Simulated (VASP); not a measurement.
# Si (a cell with a defect) in VASP: a series of runs

Si (a cell with a defect) is run at these levels: PBE; tasks: single point.

Program: VASP 6.6.1. These are calculated values, not measurements. Logs are shortened: lines on timing, memory, paths and dates and some standing lists are left out, and cuts for length are marked.

## Step 1: The cell of the first run

The cell holds a defect, 30 atoms: a = 9.474 Å, b = 9.474 Å, c = 9.474 Å, α = 109.47°, β = 109.47°, γ = 109.47°.

## Step 2: Single point, PBE

Contents of INCAR:

```
  ALGO = Normal
  EDIFF = 1E-6
  ENCUT = 400
  GGA = PE
  GGA_COMPAT = False
  ISIF = 2
  ISMEAR = 0
  LASPH = True
  LCHARG = True
  LELF = True
  LREAL = False
  LVHAR = True
  LWAVE = False
  NBANDS = 81
  NELECT = 122.0
  NELM = 120
  PREC = Accurate
  SIGMA = 0.01
```

Contents of KPOINTS:

```
Automatic mesh
0
Gamma
  1 1 1
  0.25 0.25 0.25
```

Contents of POSCAR:

```
Si
1.0
   -5.4700139500      5.4700139500      5.4700139500
    5.4700139500     -5.4700139500      5.4700139500
    5.4700139500      5.4700139500     -5.4700139500
Si
30
Direct
    0.0012888289      0.0066432153      0.2506750268
    0.0012888289      0.2506750268      0.0066432153
    0.0037167753      0.5000000000      0.7484266896
    0.0037167753      0.7484266896      0.5000000000
    0.2489901822     -0.0009309172     -0.0009309172
    0.2506138020      0.2559681885      0.7493249732
    0.2506138020      0.7493249732      0.2559681885
    0.4946456135     -0.0066432153      0.7440318115
    0.5026506738      0.2673721719      0.5000000000
    0.5026506738      0.5000000000      0.2673721719
    0.4946456135      0.7440318115     -0.0066432153
    0.7499210994      0.0009309172      0.5000000000
    0.7552900857      0.2515733104      0.2515733104
    0.7499210994      0.5000000000      0.0009309172
    0.7352785018      0.7326278281      0.7326278281
    0.0000789006     -0.0009309172      0.5000000000
    0.0147214982      0.2673721719      0.2673721719
    0.0000789006      0.5000000000     -0.0009309172
   -0.0052900857      0.7484266896      0.7484266896
    0.2553543865      0.0066432153      0.2559681885
    0.2553543865      0.2559681885      0.0066432153
    0.2473493262      0.5000000000      0.7326278281
    0.2473493262      0.7326278281      0.5000000000
    0.5010098178      0.0009309172      0.0009309172
    0.4993861980      0.2506750268      0.7440318115
    0.4993861980      0.7440318115      0.2506750268
    0.7487111711     -0.0066432153      0.7493249732
    0.7462832247      0.2515733104      0.5000000000
    0.7462832247      0.5000000000      0.2515733104
    0.7487111711      0.7493249732     -0.0066432153
```

Potentials or basis: VASP PAW PBE potentials, release 64 (Si).

Launch:

```console
> cat potpaw_PBE.64/Si/POTCAR > POTCAR
> mpirun -np 1 vasp_std > vasp.out
```

OUTCAR:

```text
EDIFF = 1E-6
   ENCUT = 400
   GGA = PE
   ISIF = 2
   ISMEAR = 0
   LASPH = True
   LREAL = False
   NELECT = 122.0
   NELM = 120
   PREC = Accurate

 ion  position               nearest neighbor table
   1  0.001  0.007  0.251-  17 2.38  16 2.39  20 2.39  30 2.42
   2  0.001  0.251  0.007-  17 2.38  18 2.39  21 2.39  27 2.42
   3  0.004  0.500  0.748-  22 2.36  19 2.38  28 2.38  18 2.39
   4  0.004  0.748  0.500-  23 2.36  19 2.38  29 2.38  16 2.39
   5  0.249  0.999  0.999-  24 2.38  19 2.39  21 2.39  20 2.39
   6  0.251  0.256  0.749-  22 2.38  16 2.39  25 2.39  21 2.42
   7  0.251  0.749  0.256-  23 2.38  18 2.39  26 2.39  20 2.42
   8  0.495  0.993  0.744-  23 2.38  24 2.39  27 2.39  25 2.42
   9  0.503  0.267  0.500-  28 2.36  25 2.38  20 2.38
  10  0.503  0.500  0.267-  29 2.36  26 2.38  21 2.38
  11  0.495  0.744  0.993-  22 2.38  24 2.39  30 2.39  26 2.42
  12  0.750  0.001  0.500-  16 2.38  28 2.39  26 2.39  27 2.39
  13  0.755  0.252  0.252-  17 2.36  29 2.38  28 2.38  24 2.39
  14  0.750  0.500  0.001-  18 2.38  29 2.39  25 2.39  30 2.39
  15  0.735  0.733  0.733-  19 2.36  27 2.38  30 2.38
  16  0.000  0.999  0.500-  12 2.38   4 2.39   6 2.39   1 2.39
  17  0.015  0.267  0.267-  13 2.36   1 2.38   2 2.38
  18  0.000  0.500  0.999-  14 2.38   3 2.39   7 2.39   2 2.39
  19  0.995  0.748  0.748-  15 2.36   3 2.38   4 2.38   5 2.39
  20  0.255  0.007  0.256-   9 2.38   5 2.39   1 2.39   7 2.42
  21  0.255  0.256  0.007-  10 2.38   5 2.39   2 2.39   6 2.42
  22  0.247  0.500  0.733-   3 2.36   6 2.38  11 2.38
  23  0.247  0.733  0.500-   4 2.36   7 2.38   8 2.38
  24  0.501  0.001  0.001-   5 2.38  13 2.39  11 2.39   8 2.39
  25  0.499  0.251  0.744-   9 2.38  14 2.39   6 2.39   8 2.42
  26  0.499  0.744  0.251-  10 2.38  12 2.39   7 2.39  11 2.42
  27  0.749  0.993  0.749-  15 2.38  12 2.39   8 2.39   2 2.42
  28  0.746  0.252  0.500-   9 2.36   3 2.38  13 2.38  12 2.39
  29  0.746  0.500  0.252-  10 2.36  13 2.38   4 2.38  14 2.39
  30  0.749  0.749  0.993-  15 2.38  14 2.39  11 2.39   1 2.42

  LATTYP: Found a body centered cubic cell.
 ALAT       =    10.9400279000

  Lattice vectors:

 A1 = (  -5.4700139500,   5.4700139500,   5.4700139500)
 A2 = (   5.4700139500,  -5.4700139500,   5.4700139500)
 A3 = (   5.4700139500,   5.4700139500,  -5.4700139500)

Analysis of symmetry for initial positions (statically):
=====================================================================
 Subroutine PRICEL returns:
 Original cell was already a primitive cell.

 Routine SETGRP: Setting up the symmetry group for a
 body centered cubic supercell.

 Subroutine GETGRP returns: Found 12 space group operations
 (whereof  2 operations were pure point group operations)
 out of a pool of 48 trial point group operations.

The static configuration has the point symmetry C_1h.
 The point group associated with its full space group is D_3d.

Analysis of symmetry for dynamics (positions and initial velocities):
=====================================================================
 Subroutine PRICEL returns:
 Original cell was already a primitive cell.

 Routine SETGRP: Setting up the symmetry group for a
 body centered cubic supercell.

 Subroutine GETGRP returns: Found 12 space group operations
 (whereof  2 operations were pure point group operations)
 out of a pool of 48 trial point group operations.

The dynamic configuration has the point symmetry C_1h.
 The point group associated with its full space group is D_3d.

 Subroutine INISYM returns: Found 12 space group operations
 (whereof  2 operations are pure point group operations),
 and found     1 'primitive' translations

----------------------------------------------------------------------------------------

                                     Primitive cell

  volume of cell :     654.6743

  direct lattice vectors                    reciprocal lattice vectors
    -5.470013950  5.470013950  5.470013950     0.000000000  0.091407445  0.091407445
     5.470013950 -5.470013950  5.470013950     0.091407445  0.000000000  0.091407445
     5.470013950  5.470013950 -5.470013950     0.091407445  0.091407445  0.000000000

  length of vectors
     9.474342080  9.474342080  9.474342080     0.129269649  0.129269649  0.129269649

  position of ions in fractional coordinates (direct lattice)
     0.001288829  0.006643215  0.250675027
     0.001288829  0.250675027  0.006643215
     0.003716775  0.500000000  0.748426690
     0.003716775  0.748426690  0.500000000
     0.248990182  0.999069083  0.999069083
     0.250613802  0.255968188  0.749324973
[... 22 lines left out ...]
     0.746283225  0.500000000  0.251573310
     0.748711171  0.749324973  0.993356785

  ion indices of the primitive-cell ions
   primitive index   ion index
                 1           1
                 2           2
                 3           3
                 4           4
                 5           5
                 6           6
[... 22 lines left out ...]
                29          29
                30          30

----------------------------------------------------------------------------------------

 KPOINTS: Automatic mesh

Automatic generation of k-mesh.
 Grid dimensions read from file:
 generate k-points for:    1    1    1

 Generating k-lattice:

  Cartesian coordinates                     Fractional coordinates (reciprocal lattice)
     0.000000000  0.091407445  0.091407445     1.000000000  0.000000000  0.000000000
     0.091407445  0.000000000  0.091407445     0.000000000  1.000000000  0.000000000
     0.091407445  0.091407445  0.000000000     0.000000000  0.000000000  1.000000000

  Length of vectors
     0.129269649  0.129269649  0.129269649

  Shift w.r.t. Gamma in fractional coordinates (k-lattice)
     0.250000000  0.250000000  0.250000000

 Subroutine IBZKPT returns following result:
 ===========================================

 Found      1 irreducible k-points:

 Following reciprocal coordinates:
            Coordinates               Weight
  0.250000  0.250000  0.250000      2.000000
   k-points           NKPTS =      1   k-points in BZ     NKDIM =      1   number of bands    NBANDS=     81
   number of dos      NEDOS =    301   number of ions     NIONS =     30
   total plane-waves  NPLWV = 262144
   dimension x,y,z NGX =    64 NGY =   64 NGZ =   64
   dimension x,y,z NGXF=   128 NGYF=  128 NGZF=  128
   ions per type =              30
   NGX,Y,Z   is equivalent  to a cutoff of  11.23, 11.23, 11.23 a.u.
   NGXF,Y,Z  is equivalent  to a cutoff of  22.46, 22.46, 22.46 a.u.
 SYSTEM =  unknown system
   PREC   = accura    normal or accurate (medium, high low for compatibility)
   ISTART =      0    job   : 0-new  1-cont  2-samecut
   ICHARG =      2    charge: 1-file 2-atom 10-const
   ISPIN  =      1    spin polarized calculation?
   LNONCOLLINEAR =      F non collinear calculations
   LSORBIT =      F    spin-orbit coupling
   LASPH  =      T    aspherical Exc in radial PAW
   ENCUT  =  400.0 eV  29.40 Ry    5.42 a.u.  15.45 15.45 15.45*2*pi/ulx,y,z
   NELM   =    120;   NELMIN=  2; NELMDL= -5     # of ELM steps
   EDIFF  = 0.1E-05   stopping-criterion for ELM
   LREAL  =      F    real-space projection
   EDIFFG = 0.1E-04   stopping-criterion for IOM
   NSW    =      0    number of steps for IOM
   IBRION =     -1    ionic relax: 0-MD 1-quasi-New 2-CG
   NFREE  =      0    steps in history (QN), initial steepest desc. (CG)
   ISIF   =      2    stress and relaxation
   ISYM   =      2    0-nonsym 1-usesym 2-fastsym
   POTIM  = 0.5000    time-step for ionic-motion
   TEBEG  =    0.0;   TEEND  =   0.0 temperature during run
   PSTRESS=    0.0 pullay stress
   NELECT =     122.0000    total number of electrons
   NUPDOWN=      -1.0000    fix difference up-down
   EMIN   =  10.00;   EMAX   =-10.00  energy-range for DOS
   EFERMI =   0.00;   METHOD = LEGACY
   ISMEAR =     0;   SIGMA  =   0.01  broadening in eV -4-tet -1-fermi 0-gaus
   EFERMI_NEDOS =   21; number of points for ismear=-14 and -15
   IALGO  =     38    algorithm
   IMIX   =      4    mixing-type and parameters
     AMIX     =   0.40;   BMIX     =  1.00
     AMIX_MAG =   1.60;   BMIX_MAG =  1.00
  volume/ion in A,a.u.               =      21.82       147.27
  Fermi-wavevector in a.u.,A,eV,Ry     =   0.935089  1.767062 11.896821  0.874392
  Thomas-Fermi vector in A             =   2.061961
   LORBIT       =      0    0 simple, 1 ext, 2 COOP (PROOUT), +10 PAW based schemes
   GGA     = PE    functional components
   LHFCALC =     F    Hartree Fock is set to
   AEXX    =    0.0000 exact exchange contribution
   IVDW    =     0    specifies the selected vdW correction
   LEPSILON=     F    determine dielectric tensor
   LRPA    =     F    only Hartree local field effects (RPA)
 non-spin polarized calculation
 Gauss-broadening in eV      SIGMA  =   0.01
  energy-cutoff  :      400.00
  volume of cell :      654.67
 maximum number of plane-waves:     11872
 NGX is ok and might be reduce to    64
   NGX = 31   NGY = 31   NGZ = 31

 number of electron     121.9999992 magnetization

 Free energy of the ion-electron system (eV)
  ---------------------------------------------------
  ext. energy  EPLUGINS =         0.00000000
  ---------------------------------------------------
  free energy    TOTEN  =      -145.28958118 eV

  energy without entropy =     -145.28958118  energy(sigma->0) =     -145.28958118

 E-fermi :   5.2530     XC(G=0):  -9.1360

 val. band max:        5.1690537651   @ k =   0.2500   0.2500   0.2500
 cond. band min:       5.8053705580   @ k =   0.2500   0.2500   0.2500
 fundamental gap:      0.6363167929
 Fermi energy:         5.2529973384

 k-point     1 :       0.2500    0.2500    0.2500
  band No.  band energies     occupation
      1      -5.9446      2.00000
      2      -5.9446      2.00000
      3      -5.9044      2.00000
      4      -5.5262      2.00000
      5      -4.1575      2.00000
      6      -4.1315      2.00000
[... 65 lines left out ...]
     72       6.8320      0.00000
     73       6.8368      0.00000
 [bands above 73 left out]

------------------------ aborting loop because EDIFF is reached ----------------------------------------

  FORCE on cell =-STRESS in cart. coord.  units (eV):
  Direction    XX          YY          ZZ          XY          YZ          ZX
  --------------------------------------------------------------------------------------
  -------------------------------------------------------------------------------------
  Total        9.4474856      9.4474856      9.4474856     -0.5542780      0.5542780     -0.5542780
  in kB       23.1207294     23.1207294     23.1207294     -1.3564785      1.3564785     -1.3564785
  external PRESSURE =      23.1207294 kB  Pullay stress =       0.0000000 kB

 VOLUME and BASIS-vectors are now :
 -----------------------------------------------------------------------------
  energy-cutoff  :      400.00
  volume of cell :      654.67
      direct lattice vectors                 reciprocal lattice vectors
    -5.470013950  5.470013950  5.470013950     0.000000000  0.091407445  0.091407445
     5.470013950 -5.470013950  5.470013950     0.091407445  0.000000000  0.091407445
     5.470013950  5.470013950 -5.470013950     0.091407445  0.091407445  0.000000000

 POSITION                                       TOTAL-FORCE (eV/Angst)
 -----------------------------------------------------------------------------------
      1.40048      1.34191     -1.32781         0.002506      0.014296      0.008236
      1.40048     -1.32781      1.34191         0.002506      0.008236      0.014296
      6.80858      1.37923     -1.33857         0.001746     -0.012423     -0.001746
      6.80858     -1.33857      1.37923         0.001746     -0.001746     -0.012423
      9.56786      1.36198      1.36198         0.006368     -0.005744     -0.005744
      4.12811      4.06953     -1.32781        -0.014296     -0.002506      0.008236
[... 22 lines left out ...]
      0.02894      2.72328      5.44108        -0.001746      0.012423      0.001746
      5.43703      5.43032      2.76060        -0.002506     -0.008236     -0.014296
 -----------------------------------------------------------------------------------
    total drift:                               -0.000001      0.000000      0.000000

  FREE ENERGIE OF THE ION-ELECTRON SYSTEM (eV)
  ---------------------------------------------------
  free  energy   TOTEN  =      -145.2895811839 eV

  energy  without entropy=     -145.2895811839  energy(sigma->0) =     -145.28958118
```

Run time: 64 s. Hardware: 1 thread of Intel Xeon (Emerald Rapids), shared host; peak memory 0.54 GiB.

What came out:

| Item | Value |
| --- | --- |
| Free energy | -145.2896 eV |
| Largest force | 0.017 eV/Å |

Forces in eV/Å, atoms in the order of the input:
```
Si   0.003  0.014  0.008
Si   0.003  0.008  0.014
Si   0.002 -0.012 -0.002
Si   0.002 -0.002 -0.012
Si   0.006 -0.006 -0.006
Si  -0.014 -0.003  0.008
Si  -0.014  0.008 -0.003
Si  -0.008  0.014 -0.003
Si  -0.007  0.007 -0.012
Si  -0.007 -0.012  0.007
Si  -0.008 -0.003  0.014
Si   0.006 -0.006 -0.006
Si   0.012 -0.002 -0.002
Si   0.006 -0.006 -0.006
Si   0.012  0.007  0.007
Si  -0.006  0.006  0.006
Si  -0.012 -0.007 -0.007
Si  -0.006  0.006  0.006
Si  -0.012  0.002  0.002
Si   0.008 -0.014  0.003
Si   0.008  0.003 -0.014
Si   0.007  0.012 -0.007
Si   0.007 -0.007  0.012
Si  -0.006  0.006  0.006
Si   0.014 -0.008  0.003
Si   0.014  0.003 -0.008
Si  -0.003 -0.014 -0.008
Si  -0.002  0.002  0.012
Si  -0.002  0.012  0.002
Si  -0.003 -0.008 -0.014
```

Caveat: the k points lie up to 0.81 Å⁻¹ apart, too coarse for converged energies, forces and pressures; the cell carries a net charge on a neutralising background, which shifts energy and pressure; the cell is charged against a uniform background, so pressure and absolute levels hang on convention.

## Step 3: Single point, PBE

Contents of INCAR:

```
SYSTEM = Si
  ALGO = Normal
  EDIFF = 1E-6
  ENCUT = 400
  GGA = PE
  GGA_COMPAT = .False.
  ISIF = 2
  ISMEAR = 0
  LASPH = .True.
  LCHARG = .False.
  LREAL = .False.
  LWAVE = .False.
  NBANDS = 81
  NELECT = 118.0
  NELM = 120
  PREC = Accurate
  SIGMA = 0.01
```

KPOINTS is that of step 2.

Contents of POSCAR:

```
Si
1.0
   -5.4700139500      5.4700139500      5.4700139500
    5.4700139500     -5.4700139500      5.4700139500
    5.4700139500      5.4700139500     -5.4700139500
Si
30
Direct
    0.0029367944      0.0034158863      0.2523269397
    0.0029367944      0.2523269397      0.0034158863
    0.0002158523      0.5000000000      0.7478933508
    0.0002158523      0.7478933508      0.5000000000
    0.2495274248      0.0001646095      0.0001646095
    0.2506098547      0.2510889467      0.7476730603
    0.2506098547      0.7476730603      0.2510889467
    0.4995209080     -0.0034158863      0.7489110533
    0.5034931527      0.2519527144      0.5000000000
    0.5034931527      0.5000000000      0.2519527144
    0.4995209080      0.7489110533     -0.0034158863
    0.7493628153     -0.0001646095      0.5000000000
    0.7523225015      0.2521066492      0.2521066492
    0.7493628153      0.5000000000     -0.0001646095
    0.7515404383      0.7480472856      0.7480472856
    0.0006371847      0.0001646095      0.5000000000
   -0.0015404383      0.2519527144      0.2519527144
    0.0006371847      0.5000000000      0.0001646095
   -0.0023225015      0.7478933508      0.7478933508
    0.2504790920      0.0034158863      0.2510889467
    0.2504790920      0.2510889467      0.0034158863
    0.2465068473      0.5000000000      0.7480472856
    0.2465068473      0.7480472856      0.5000000000
    0.5004725752     -0.0001646095     -0.0001646095
    0.4993901453      0.2523269397      0.7489110533
    0.4993901453      0.7489110533      0.2523269397
    0.7470632056     -0.0034158863      0.7476730603
    0.7497841477      0.2521066492      0.5000000000
    0.7497841477      0.5000000000      0.2521066492
    0.7470632056      0.7476730603     -0.0034158863
```

Potentials or basis: VASP PAW PBE potentials, release 64 (Si).

Launch:

```console
> cat potpaw_PBE.64/Si/POTCAR > POTCAR
> mpirun -np 1 vasp_std > vasp.out
```

Run time: 1.7 min. Hardware: 1 thread of Intel Xeon 8481C, shared host; peak memory 0.53 GiB.

Results (log left out):

```yaml
Free_energy: -165.9284 eV
Largest_force: 0.006 eV/Å
```

Forces on the atoms (eV/Å):
```
Si  -0.001 -0.002  0.006
Si  -0.001  0.006 -0.002
Si   0.000 -0.001  0.000
Si   0.000  0.000 -0.001
Si   0.002 -0.004 -0.004
Si   0.002  0.001  0.006
Si   0.002  0.006  0.001
Si  -0.006 -0.002  0.001
Si  -0.001  0.001  0.000
Si  -0.001  0.000  0.001
Si  -0.006  0.001 -0.002
Si   0.004 -0.004 -0.002
Si   0.001  0.000  0.000
Si   0.004 -0.002 -0.004
Si   0.000  0.001  0.001
Si  -0.004  0.004  0.002
Si   0.000 -0.001 -0.001
Si  -0.004  0.002  0.004
Si  -0.001  0.000  0.000
Si   0.006  0.002 -0.001
Si   0.006 -0.001  0.002
Si   0.001  0.000 -0.001
Si   0.001 -0.001  0.000
Si  -0.002  0.004  0.004
Si  -0.002 -0.006 -0.001
Si  -0.002 -0.001 -0.006
Si   0.001  0.002 -0.006
Si   0.000  0.000  0.001
Si   0.000  0.001  0.000
Si   0.001 -0.006  0.002
```

Levels at points of the mesh, in eV from the Fermi level:
```tsv
k point	band 57	band 58	band 59	band 60	band 61	band 62
(0.25, 0.25, 0.25)	-0.15	-0.14	-0.08	0.77	0.77	1.40
```

Caveat: the k points lie up to 0.81 Å⁻¹ apart, too coarse for converged energies, forces and pressures; the cell carries a net charge on a neutralising background, which shifts energy and pressure; the cell is charged against a uniform background, so pressure and absolute levels hang on convention.

(Continued in part 2 of 2.)
